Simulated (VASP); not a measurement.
Set up this calculation in VASP 6.6.1, as the native input.

```
Task                   : md scan
Functional             : PBE
Potentials or basis    : VASP PAW PBE potentials, release 64 (Sr_sv)
Cutoff                 : 350 eV
k mesh                 : 5 × 5 × 3
Occupations            : methfessel-paxton, width 0.15 eV
Spin                   : no spin polarisation
Mode name              : transverse mode at X
Step ang               : 0.01
Start ang              : -0.04
Mode mass amu          : 43.81
Ladder                 : scan
Ladder role            : point
Ladder axis            : EDIFF
Ladder value           : 0.0001
Further INCAR settings : ALGO = Normal; EDIFF = 0.0001; ISYM = 0; IBRION = 0; POTIM = 1; NSW = 9
```

The structure of Sr lies in POSCAR:

```
Sr
1.0
    3.0423500000      3.0423500000      0.0000000000
   -3.0423500000      3.0423500000      0.0000000000
    0.0000000000      0.0000000000      6.0847000000
Sr
2
Direct
   -0.0032869328      0.0032869328      0.0000000000
    0.5032869328      0.4967130672      0.5000000000

    0.0050000000   0.0000000000   0.0000000000
   -0.0050000000   0.0000000000   0.0000000000
```

These files were run (other wordings do the same):

INCAR

```
SYSTEM = Sr
  GGA = PE
  PREC = Accurate
  ENCUT = 350
  EDIFF = 1E-4
  ALGO = Normal
  LREAL = .FALSE.
  LASPH = .TRUE.
  ISMEAR = 1
  SIGMA = 0.15
  ISYM = 0
  LWAVE = .FALSE.
  LCHARG = .FALSE.
  IBRION = 0
  SMASS = -2
  POTIM = 1
  NSW = 9
  NELMIN = 4
  KPAR = 2
```

KPOINTS

```
Automatic mesh
0
Gamma
  5 5 3
  0 0 0
```

Potentials or basis: VASP PAW PBE potentials, release 64 (Sr_sv).

Launch:

```console
$ cat potpaw_PBE.64/Sr_sv/POTCAR > POTCAR
$ mpirun -np 2 vasp_std > vasp.out
```

Wall time 40 s on 2 MPI ranks on Intel(R) Xeon(R) Platinum 8259CL CPU @ 2.50GHz (Skylake/Cascade Lake), with other jobs on the host, peak memory 0.21 GiB a rank.
